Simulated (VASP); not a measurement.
# GeAu2: a set of VASP runs, part 2 of 3

Several runs on GeAu2, each with its own level, job or cell. The cell is invented: other elements were put on sites of a known structure type. It may not be a known or stable phase. Left out of this account: 1 further run (bands with rSCAN + SOC: it ended without a result to show).

VASP 6.6.1, plane waves and PAW; the level of theory is named at each step.

Still holding for the runs below: The k-mesh is coarse for a metal.

So far, pressure (GPa): step 2 (relaxation of the start cell) 0.0635.

The database entry behind the starting cell differs from later determinations by our own check (c about 0.5 % long), so it need not match the best structure at ambient conditions.

### Step 3. Second relaxation

Level of this step: PBE; plane waves and PAW (Ge_d, Au); invented cell (VASP).

The basis stayed that of the start cell while the cell moved. A rerun from the cell reached resets it; the error of the finite cutoff stays.

Input file INCAR:

```
SYSTEM = GeAu2
PREC = Accurate
ENCUT = 410
EDIFF = 1E-06
NELM = 100
ISMEAR = -1
SIGMA = 0.05
LREAL = .FALSE.
ALGO = Normal
GGA = PE
LORBIT = 11
LWAVE = .FALSE.
LCHARG = .FALSE.
IBRION = 2
NSW = 60
ISIF = 3
EDIFFG = -0.01
```

Input file POSCAR:

```
GeAu2
1.0
    3.4172034512      0.0000000000      0.0000000000
   -1.7086017256      2.9593849992      0.0000000000
    0.0000000000      0.0000000000      5.7265987224
Ge Au
1 2
Direct
    0.0000000000      0.0000000000      0.0000000000
    0.3333333300      0.6666666700      0.3192305372
    0.6666666700      0.3333333300      0.6807694628
```

Input file KPOINTS:

```
Automatic mesh
0
Gamma
7 7 4
0 0 0
```

Potentials, in the order of the species: Ge_d and Au (PBE family, release 64).

Launch:

```console
> mpirun -np 1 vasp_std
```

The log of the run:

```text
[... set-up lines as in an earlier step ...]
 entering main loop
       N       E                     dE             d eps       ncg     rms          rms(c)
DAV:   1     0.256872972427E+03    0.25687E+03   -0.15890E+04  1504   0.301E+03
DAV:   2     0.162839532248E+02   -0.24059E+03   -0.23194E+03  1316   0.675E+02
DAV:   3    -0.109773767894E+02   -0.27261E+02   -0.27041E+02  1382   0.130E+02
DAV:   4    -0.117475872461E+02   -0.77021E+00   -0.76976E+00  1394   0.225E+01
DAV:   5    -0.117646852199E+02   -0.17098E-01   -0.17096E-01  1510   0.365E+00    0.924E+00
DAV:   6    -0.108667940637E+02    0.89789E+00   -0.41575E+00  1388   0.158E+01    0.688E+00
DAV:   7    -0.108299310073E+02    0.36863E-01   -0.23145E-01  1420   0.427E+00    0.394E+00
DAV:   8    -0.108174956881E+02    0.12435E-01   -0.52355E-02  1616   0.243E+00    0.337E-01
DAV:   9    -0.108155474861E+02    0.19482E-02   -0.11357E-02  1656   0.127E+00    0.131E-01
DAV:  10    -0.108154883595E+02    0.59127E-04   -0.96420E-04  1388   0.274E-01    0.313E-02
DAV:  11    -0.108154935090E+02   -0.51494E-05   -0.29552E-05  1536   0.452E-02    0.723E-03
DAV:  12    -0.108154945565E+02   -0.10476E-05   -0.16011E-06  1042   0.128E-02    0.220E-03
DAV:  13    -0.108154944775E+02    0.78997E-07   -0.49966E-07   784   0.928E-03
   1 F= -.10815494E+02 E0= -.10810988E+02  d E =-.108155E+02
 curvature:   0.00 expect dE= 0.000E+00 dE for cont linesearch  0.000E+00
 trial: gam= 0.00000 g(F)=  0.610E-06 g(S)=  0.452E-03 ort = 0.000E+00 (trialstep = 0.100E+01)
 search vector abs. value=  0.453E-03
 bond charge predicted
       N       E                     dE             d eps       ncg     rms          rms(c)
DAV:   1    -0.108244842048E+02   -0.89896E-02   -0.14844E-01  1372   0.464E+00    0.598E-01
DAV:   2    -0.108165704531E+02    0.79138E-02   -0.21849E-02  1364   0.153E+00    0.241E-01
DAV:   3    -0.108158621431E+02    0.70831E-03   -0.12459E-03  1590   0.383E-01    0.156E-01
DAV:   4    -0.108156085707E+02    0.25357E-03   -0.36605E-04  1616   0.199E-01    0.432E-02
DAV:   5    -0.108155907861E+02    0.17785E-04   -0.29477E-05  1634   0.664E-02    0.132E-02
DAV:   6    -0.108155894038E+02    0.13823E-05   -0.44581E-06  1356   0.185E-02    0.442E-03
DAV:   7    -0.108155891839E+02    0.21986E-06   -0.46859E-07   700   0.622E-03
   2 F= -.10815589E+02 E0= -.10811095E+02  d E =-.947064E-04
[...]
3 F= -.10815626E+02 E0= -.10811128E+02  d E =-.131261E-03
[...]
4 F= -.10815624E+02 E0= -.10811126E+02  d E =-.129112E-03
[...]
5 F= -.10815626E+02 E0= -.10811128E+02  d E =-.131214E-03
[...]
6 F= -.10815626E+02 E0= -.10811128E+02  d E =-.131076E-03
[...]
7 F= -.10815695E+02 E0= -.10811214E+02  d E =-.697221E-04
 ZBRENT: can't locate minimum, use default step
 trial-energy change:   -0.000070  1 .order   -0.000082   -0.000092   -0.000072
 step:   3.7752(harm=  4.2514)  dis= 0.00050  next Energy=   -10.815833 (dE=-0.207E-03)
 bond charge predicted
       N       E                     dE             d eps       ncg     rms          rms(c)
DAV:   1    -0.108193575582E+02   -0.36619E-02   -0.15870E-01  1292   0.327E+00    0.368E-01
DAV:   2    -0.108168778370E+02    0.24797E-02   -0.32061E-03  1578   0.757E-01    0.209E-01
DAV:   3    -0.108159249549E+02    0.95288E-03   -0.80559E-04  1706   0.434E-01    0.748E-02
DAV:   4    -0.108158186688E+02    0.10629E-03   -0.18461E-04  1624   0.171E-01    0.238E-02
DAV:   5    -0.108158175184E+02    0.11505E-05   -0.18077E-05  1504   0.452E-02    0.932E-03
DAV:   6    -0.108158172072E+02    0.31112E-06   -0.33270E-07   736   0.820E-03
   8 F= -.10815817E+02 E0= -.10811349E+02  d E =-.191653E-03
 curvature:  -2.86 expect dE=-0.276E-04 dE for cont linesearch -0.515E-05
 trial: gam=-0.16757 g(F)=  0.788E-06 g(S)=  0.889E-05 ort = 0.155E-04 (trialstep = 0.151E+01)
 search vector abs. value=  0.823E-05
 reached required accuracy - stopping structural energy minimisation
```

Run time: 49 s. Hardware: 1 MPI rank of Intel Xeon 6975P-C (Granite Rapids), shared host; peak memory 0.17 GiB.

OUTCAR, selected parts (step 3):

```text
  LATTYP: Found a hexagonal cell.
 ALAT       =     3.4172034512
 C/A-ratio  =     1.6758143916

The static configuration has the point symmetry D_3d.

 Found     28 irreducible k-points:

   ENCUT  =  410.0 eV  30.13 Ry    5.49 a.u.   5.64  5.64  9.45*2*pi/ulx,y,z

   NELECT =      36.0000    total number of electrons

 E-fermi :   7.3102

 k-point     1 :       0.0000    0.0000    0.0000
  band No.  band energies     occupation
    ...
     14       3.7524      2.00000
     15       3.8945      2.00000
     16       3.9371      2.00000
     17       3.9810      2.00000
     18       3.9810      2.00000
     19      12.3654      0.00000
     20      12.3655      0.00000
     21      15.6218      0.00000
     22      16.5874      0.00000

 k-point     2 :       0.1429    0.0000    0.0000
  band No.  band energies     occupation
    ...
     14       3.6668      2.00000
     15       3.7045      2.00000
     16       4.1529      2.00000
     17       4.3456      2.00000
     18       5.0717      2.00000
     19      10.2535      0.00000
     20      11.6423      0.00000
     21      14.7250      0.00000
     22      16.6397      0.00000

  Total       -0.0058924     -0.0058924     -0.0219867     -0.0000000     -0.0000000      0.0000000
  in kB       -0.1622712     -0.1622712     -0.6054896     -0.0000000     -0.0000000      0.0000000
  external PRESSURE =      -0.3100107 kB  Pullay stress =       0.0000000 kB

  energy-cutoff  :      410.00
  volume of cell :       58.18
      direct lattice vectors                 reciprocal lattice vectors
     3.430919320  0.000000000 -0.000000000     0.291467070  0.168278591  0.000000000
    -1.715459660  2.971263290  0.000000000     0.000000000  0.336557182  0.000000000
     0.000000000 -0.000000000  5.707069859     0.000000000  0.000000000  0.175221265

 POSITION                                       TOTAL-FORCE (eV/Angst)
 -----------------------------------------------------------------------------------
      3.43092      0.00000     -0.00000         0.000000      0.000000      0.000000
     -0.00000      1.98084      1.82129        -0.000000      0.000000     -0.002857
      1.71546      0.99042      3.88578         0.000000     -0.000000      0.002857
 -----------------------------------------------------------------------------------
    total drift:                                0.000000      0.000000     -0.000000

  FREE ENERGIE OF THE ION-ELECTRON SYSTEM (eV)
  ---------------------------------------------------
  free  energy   TOTEN  =       -10.8158172072 eV

  energy  without entropy=      -10.8068811713  energy(sigma->0) =      -10.81134919

 total charge
# of ion       s       p       d       tot
------------------------------------------
    1        1.215   0.938  10.046  12.199
    2        0.640   0.286   8.721   9.647
    3        0.640   0.286   8.721   9.647
--------------------------------------------------
tot          2.494   1.511  27.487  31.493

[... 4 parts as in an earlier step ...]

[... 7 further parts left out ...]
```

CONTCAR:

```
GeAu2
   1.00000000000000
     3.4309193198183947    0.0000000000000000   -0.0000000000000000
    -1.7154596599091974    2.9712632898652598    0.0000000000000000
     0.0000000000000000   -0.0000000000000000    5.7070698585947568
  Ge              Au
     1     2
Direct
     1.0000000000000000    0.0000000000000000    0.0000000000000000
     0.3333333300000021    0.6666666699999979    0.3191284825781073
     0.6666666699999979    0.3333333300000021    0.6808715174218924
```

Relaxation path:

| step | energy less that of the first step (eV) | largest force (eV/Å) | pressure (GPa) | volume (Å³) |
| --- | --- | --- | --- | --- |
| 1 | 0.0000 | 0.0025 | 0.25 | 57.91 |
| 2 | -0.0001 | 0.0015 | -0.16 | 58.17 |
| 3 | -0.0001 | 0.0025 | 0.02 | 58.07 |
| 4 | -0.0001 | 0.0016 | -0.09 | 58.11 |
| 5 | -0.0001 | 0.0018 | 0.01 | 58.09 |
| 6 | -0.0001 | 0.0019 | -0.06 | 58.10 |
| 7 | -0.0002 | 0.0021 | -0.05 | 58.12 |
| 8 | -0.0003 | 0.0029 | -0.03 | 58.18 |

| conventional cell, symmetrised | before | after | change |
| --- | --- | --- | --- |
| a (Å) | 3.417 | 3.431 | +0.4 % |
| b (Å) | 3.417 | 3.431 | +0.4 % |
| c (Å) | 5.727 | 5.707 | -0.3 % |
| volume (Å³/atom) | 19.30 | 19.39 | +0.5 % |

Final coordinates:

```
Ge Au
1.0
     3.43092    0.00000    0.00000
    -1.71546    2.97126    0.00000
     0.00000    0.00000    5.70707
Ge Au
1 2
Cartesian
  0.0000 0.0000 0.0000
  0.0000 1.9808 1.8213
  1.7155 0.9904 3.8858
```

This step gave:

| Item | Value |
| --- | --- |
| free energy (TOTEN) | -10.82 eV |
| energy at zero smearing | -10.81 eV |
| Fermi energy | 7.310 eV |
| pressure | -0.03100 GPa |
| SCF cycles over all ionic steps | 48 |

It ends with a largest force of 0.003 eV/Å and a pressure of -0.03 GPa.

### Step 4. Reference run

A single point writes out density, ELF and potential.

Changes to INCAR since step 3:

```diff
@@ -12,6 +12,5 @@
 LWAVE = .FALSE.
-LCHARG = .FALSE.
-IBRION = 2
-NSW = 60
-ISIF = 3
-EDIFFG = -0.01
+LCHARG = .TRUE.
+ISIF = 2
+LELF = .TRUE.
+LVHAR = .TRUE.
```

Input file POSCAR:

```
GeAu2
1.0
    3.4309193198      0.0000000000      0.0000000000
   -1.7154596599      2.9712632899      0.0000000000
    0.0000000000      0.0000000000      5.7070698586
Ge Au
1 2
Direct
    0.0000000000      0.0000000000      0.0000000000
    0.3333333300      0.6666666700      0.3191284826
    0.6666666700      0.3333333300      0.6808715174
```

KPOINTS is that of step 3.

Launch:

```console
> mpirun -np 1 vasp_std
```

The log of the run:

```text
[... set-up lines as in an earlier step ...]
 entering main loop
       N       E                     dE             d eps       ncg     rms          rms(c)
DAV:   1     0.274030536070E+03    0.27403E+03   -0.15911E+04  1456   0.302E+03
DAV:   2     0.172708888083E+02   -0.25676E+03   -0.24686E+03  1358   0.714E+02
DAV:   3    -0.109109248124E+02   -0.28182E+02   -0.27843E+02  1376   0.132E+02
DAV:   4    -0.117411753871E+02   -0.83025E+00   -0.82792E+00  1406   0.233E+01
DAV:   5    -0.117605144489E+02   -0.19339E-01   -0.19338E-01  1444   0.387E+00    0.916E+00
DAV:   6    -0.108674154701E+02    0.89310E+00   -0.41502E+00  1412   0.158E+01    0.681E+00
DAV:   7    -0.108304542453E+02    0.36961E-01   -0.22898E-01  1388   0.425E+00    0.391E+00
DAV:   8    -0.108181281860E+02    0.12326E-01   -0.51952E-02  1614   0.241E+00    0.336E-01
DAV:   9    -0.108162172388E+02    0.19109E-02   -0.11178E-02  1668   0.127E+00    0.130E-01
DAV:  10    -0.108161572765E+02    0.59962E-04   -0.95250E-04  1406   0.271E-01    0.306E-02
DAV:  11    -0.108161623111E+02   -0.50346E-05   -0.29243E-05  1514   0.440E-02    0.717E-03
DAV:  12    -0.108161633984E+02   -0.10873E-05   -0.15731E-06  1038   0.122E-02    0.217E-03
DAV:  13    -0.108161633237E+02    0.74712E-07   -0.48092E-07   790   0.921E-03
   1 F= -.10816163E+02 E0= -.10811695E+02  d E =-.893605E-02
```

It took 14 s on 1 MPI rank; peak memory 0.17 GiB.

OUTCAR, selected parts (step 4):

```text
  LATTYP: Found a hexagonal cell.
 ALAT       =     3.4309193198
 C/A-ratio  =     1.6634229274

The static configuration has the point symmetry D_3d.

 Found     28 irreducible k-points:

   ENCUT  =  410.0 eV  30.13 Ry    5.49 a.u.   5.66  5.66  9.42*2*pi/ulx,y,z

   NELECT =      36.0000    total number of electrons

 E-fermi :   7.3103

 k-point     1 :       0.0000    0.0000    0.0000
  band No.  band energies     occupation
    ...
     14       3.7524      2.00000
     15       3.8945      2.00000
     16       3.9372      2.00000
     17       3.9811      2.00000
     18       3.9811      2.00000
     19      12.3655      0.00000
     20      12.3656      0.00000
     21      15.6219      0.00000
     22      16.5876      0.00000

 k-point     2 :       0.1429   -0.0000    0.0000
  band No.  band energies     occupation
    ...
     14       3.6669      2.00000
     15       3.7045      2.00000
     16       4.1530      2.00000
     17       4.3456      2.00000
     18       5.0717      2.00000
     19      10.2536      0.00000
     20      11.6424      0.00000
     21      14.7251      0.00000
     22      16.6397      0.00000

  Total       -0.0068654     -0.0068654     -0.0267808     -0.0000000      0.0000000     -0.0000000
  in kB       -0.1890655     -0.1890655     -0.7375130     -0.0000000      0.0000000     -0.0000000
  external PRESSURE =      -0.3718813 kB  Pullay stress =       0.0000000 kB

  energy-cutoff  :      410.00
  volume of cell :       58.18
      direct lattice vectors                 reciprocal lattice vectors
     3.430919320  0.000000000  0.000000000     0.291467070  0.168278591  0.000000000
    -1.715459660  2.971263290  0.000000000     0.000000000  0.336557182  0.000000000
     0.000000000  0.000000000  5.707069859     0.000000000  0.000000000  0.175221265

 POSITION                                       TOTAL-FORCE (eV/Angst)
 -----------------------------------------------------------------------------------
      0.00000      0.00000      0.00000        -0.000000      0.000000     -0.000000
     -0.00000      1.98084      1.82129        -0.000000      0.000000     -0.002973
      1.71546      0.99042      3.88578         0.000000     -0.000000      0.002973
 -----------------------------------------------------------------------------------
    total drift:                               -0.000000     -0.000000      0.000000

  FREE ENERGIE OF THE ION-ELECTRON SYSTEM (eV)
  ---------------------------------------------------
  free  energy   TOTEN  =       -10.8161633237 eV

  energy  without entropy=      -10.8072272761  energy(sigma->0) =      -10.81169530

[... 5 parts as in an earlier step ...]

[... 6 further parts left out ...]
```

Numbers from this step:

```
SCF cycles : 13
pressure   : -0.03719 GPa
```

ELF in the ac plane at fractional y = 0.000, with atoms of Ge within 0.2 Å of it. It is the smooth field of the valence electrons, not physical close to the nuclei.

Ten even steps from '0' (0.06) to '9' (0.47), each cell a mean:
```
43698643478953
56998643478986
99987654568999
99876555557889
77665566655667
44445677765444
22245677765322
01235677765321
00134566654210
00123455543210
00123444433200
00123344433100
00123455543210
00134566654210
01235677764310
11235677765321
33345677765433
66655666655566
88876555556788
99987654568999
57998644578996
44798643478963
94598642478844
```
Columns run along a (3.4 Å), rows up along c (5.7 Å). Atoms in or near the plane, at fractional coordinates: Ge at (0.00, 0.00).

Electrostatic potential energy in the ac plane at fractional y = 0.000, with atoms of Ge within 0.2 Å of it. With pseudopotentials it is smooth inside the atoms' cores, unlike the true potential.

Values in eV, 23 rows by 14 columns, each cell a mean:
```
-53 -52 -44 -26  -7  -1   1   2   1  -1 -11 -31 -46 -52
-48 -44 -34 -18  -4   0   1   2   1  -1  -6 -22 -36 -46
-33 -29 -19  -7  -2   0   1   1   1   0  -2 -10 -21 -30
-12 -10  -5  -2  -1   0   0   0   0   0  -1  -3  -6 -10
 -1  -1   0   0   0  -1  -2  -3  -2  -1   0   0  -1  -1
  1   1   1   1   0  -3  -7  -8  -6  -2   0   1   1   1
  3   3   2   1  -1  -5 -11 -13 -10  -4   0   1   2   3
  3   3   3   1  -1  -5 -11 -13 -10  -4   0   2   3   3
  4   4   3   2   0  -2  -6  -8  -6  -2   1   2   3   4
  4   4   3   2   1   0  -2  -3  -2   0   1   3   3   4
  4   4   4   3   2   0   0  -1   0   1   2   3   4   4
  4   4   4   3   2   1   0  -1   0   1   2   3   4   4
  4   4   3   2   1   0  -1  -2  -1   0   1   3   3   4
  4   4   3   2   0  -2  -5  -7  -5  -1   1   2   3   4
  4   3   3   1  -1  -5 -10 -12  -9  -4   0   2   3   3
  3   3   2   1  -1  -6 -11 -13 -10  -5   0   1   2   3
  2   2   1   1   0  -4  -8  -9  -7  -3   0   1   2   2
 -1   0   0   0   0  -1  -3  -4  -2  -1   0   0   0   0
 -8  -6  -3  -1   0   0   0   0   0   0  -1  -2  -3  -6
-29 -25 -16  -5  -1   0   1   1   1   0  -2  -8 -18 -26
-46 -42 -32 -16  -3   0   1   2   1  -1  -5 -20 -34 -43
-53 -51 -42 -25  -7  -1   1   2   1  -1 -10 -30 -45 -52
-53 -53 -46 -29  -9  -1   1   2   1  -2 -13 -34 -48 -53
```
Columns run along a (3.4 Å; values clipped at the 3rd and 97th percentile), rows up along c (5.7 Å). Atoms in or near the plane, at fractional coordinates: Ge at (0.00, 0.00).

Valence density in the ac plane at fractional y = 0.000, with atoms of Ge within 0.2 Å of it. It is the smooth field of the valence electrons, not physical close to the nuclei.

Ten steps, logarithmic in the rise over the least value, from '_' (0 e/Å³) to '@' (18 e/Å³), each cell a mean:
```
@@%%##==::..______..::++##@@
%%##++--....____....::--**##
++==--::..............::--++
::::::..................::::
............::::::..........
____......::::::::::......__
______....::------::....____
______....::----::::....____
______....::::::::::..______
________....::::::....______
________..............______
________............________
________....::::::....______
________..::::::::::..______
______....::::--::::....____
______....::------::....____
____......::::--::::......__
..........::::::::..........
::::......................::
====--::..............::--==
####++--......__....::--++##
@@%%##==::..______..::==##%%
@@@@##==::..______..::++%%@@
```
Columns run along a (3.4 Å), rows up along c (5.7 Å). Atoms in or near the plane, at fractional coordinates: Ge at (0.00, 0.00).

In this run the pressure is -0.04 GPa, small enough to go on.

(Continued in part 3 of 3.)

[Lines on the potential files, build, host, timing and source positions are cut from VASP's logs without a mark.]

[Logs are printed without paths, hosts, clocks, repeated set-up lines and the standing remarks that a program may print on its own settings, such as how far it seeks lower states.]

[Hosts, paths, dates, database ids (printed as entryN), source tags and the programs' standing remarks are cut or masked in the printed files.]

[A measured line is paired with the nearest computed mode of its activity, which favours agreement.]

[In band tables of VASP the shares of atoms and orbitals are scaled to a sum of 1 inside the atoms' spheres.]
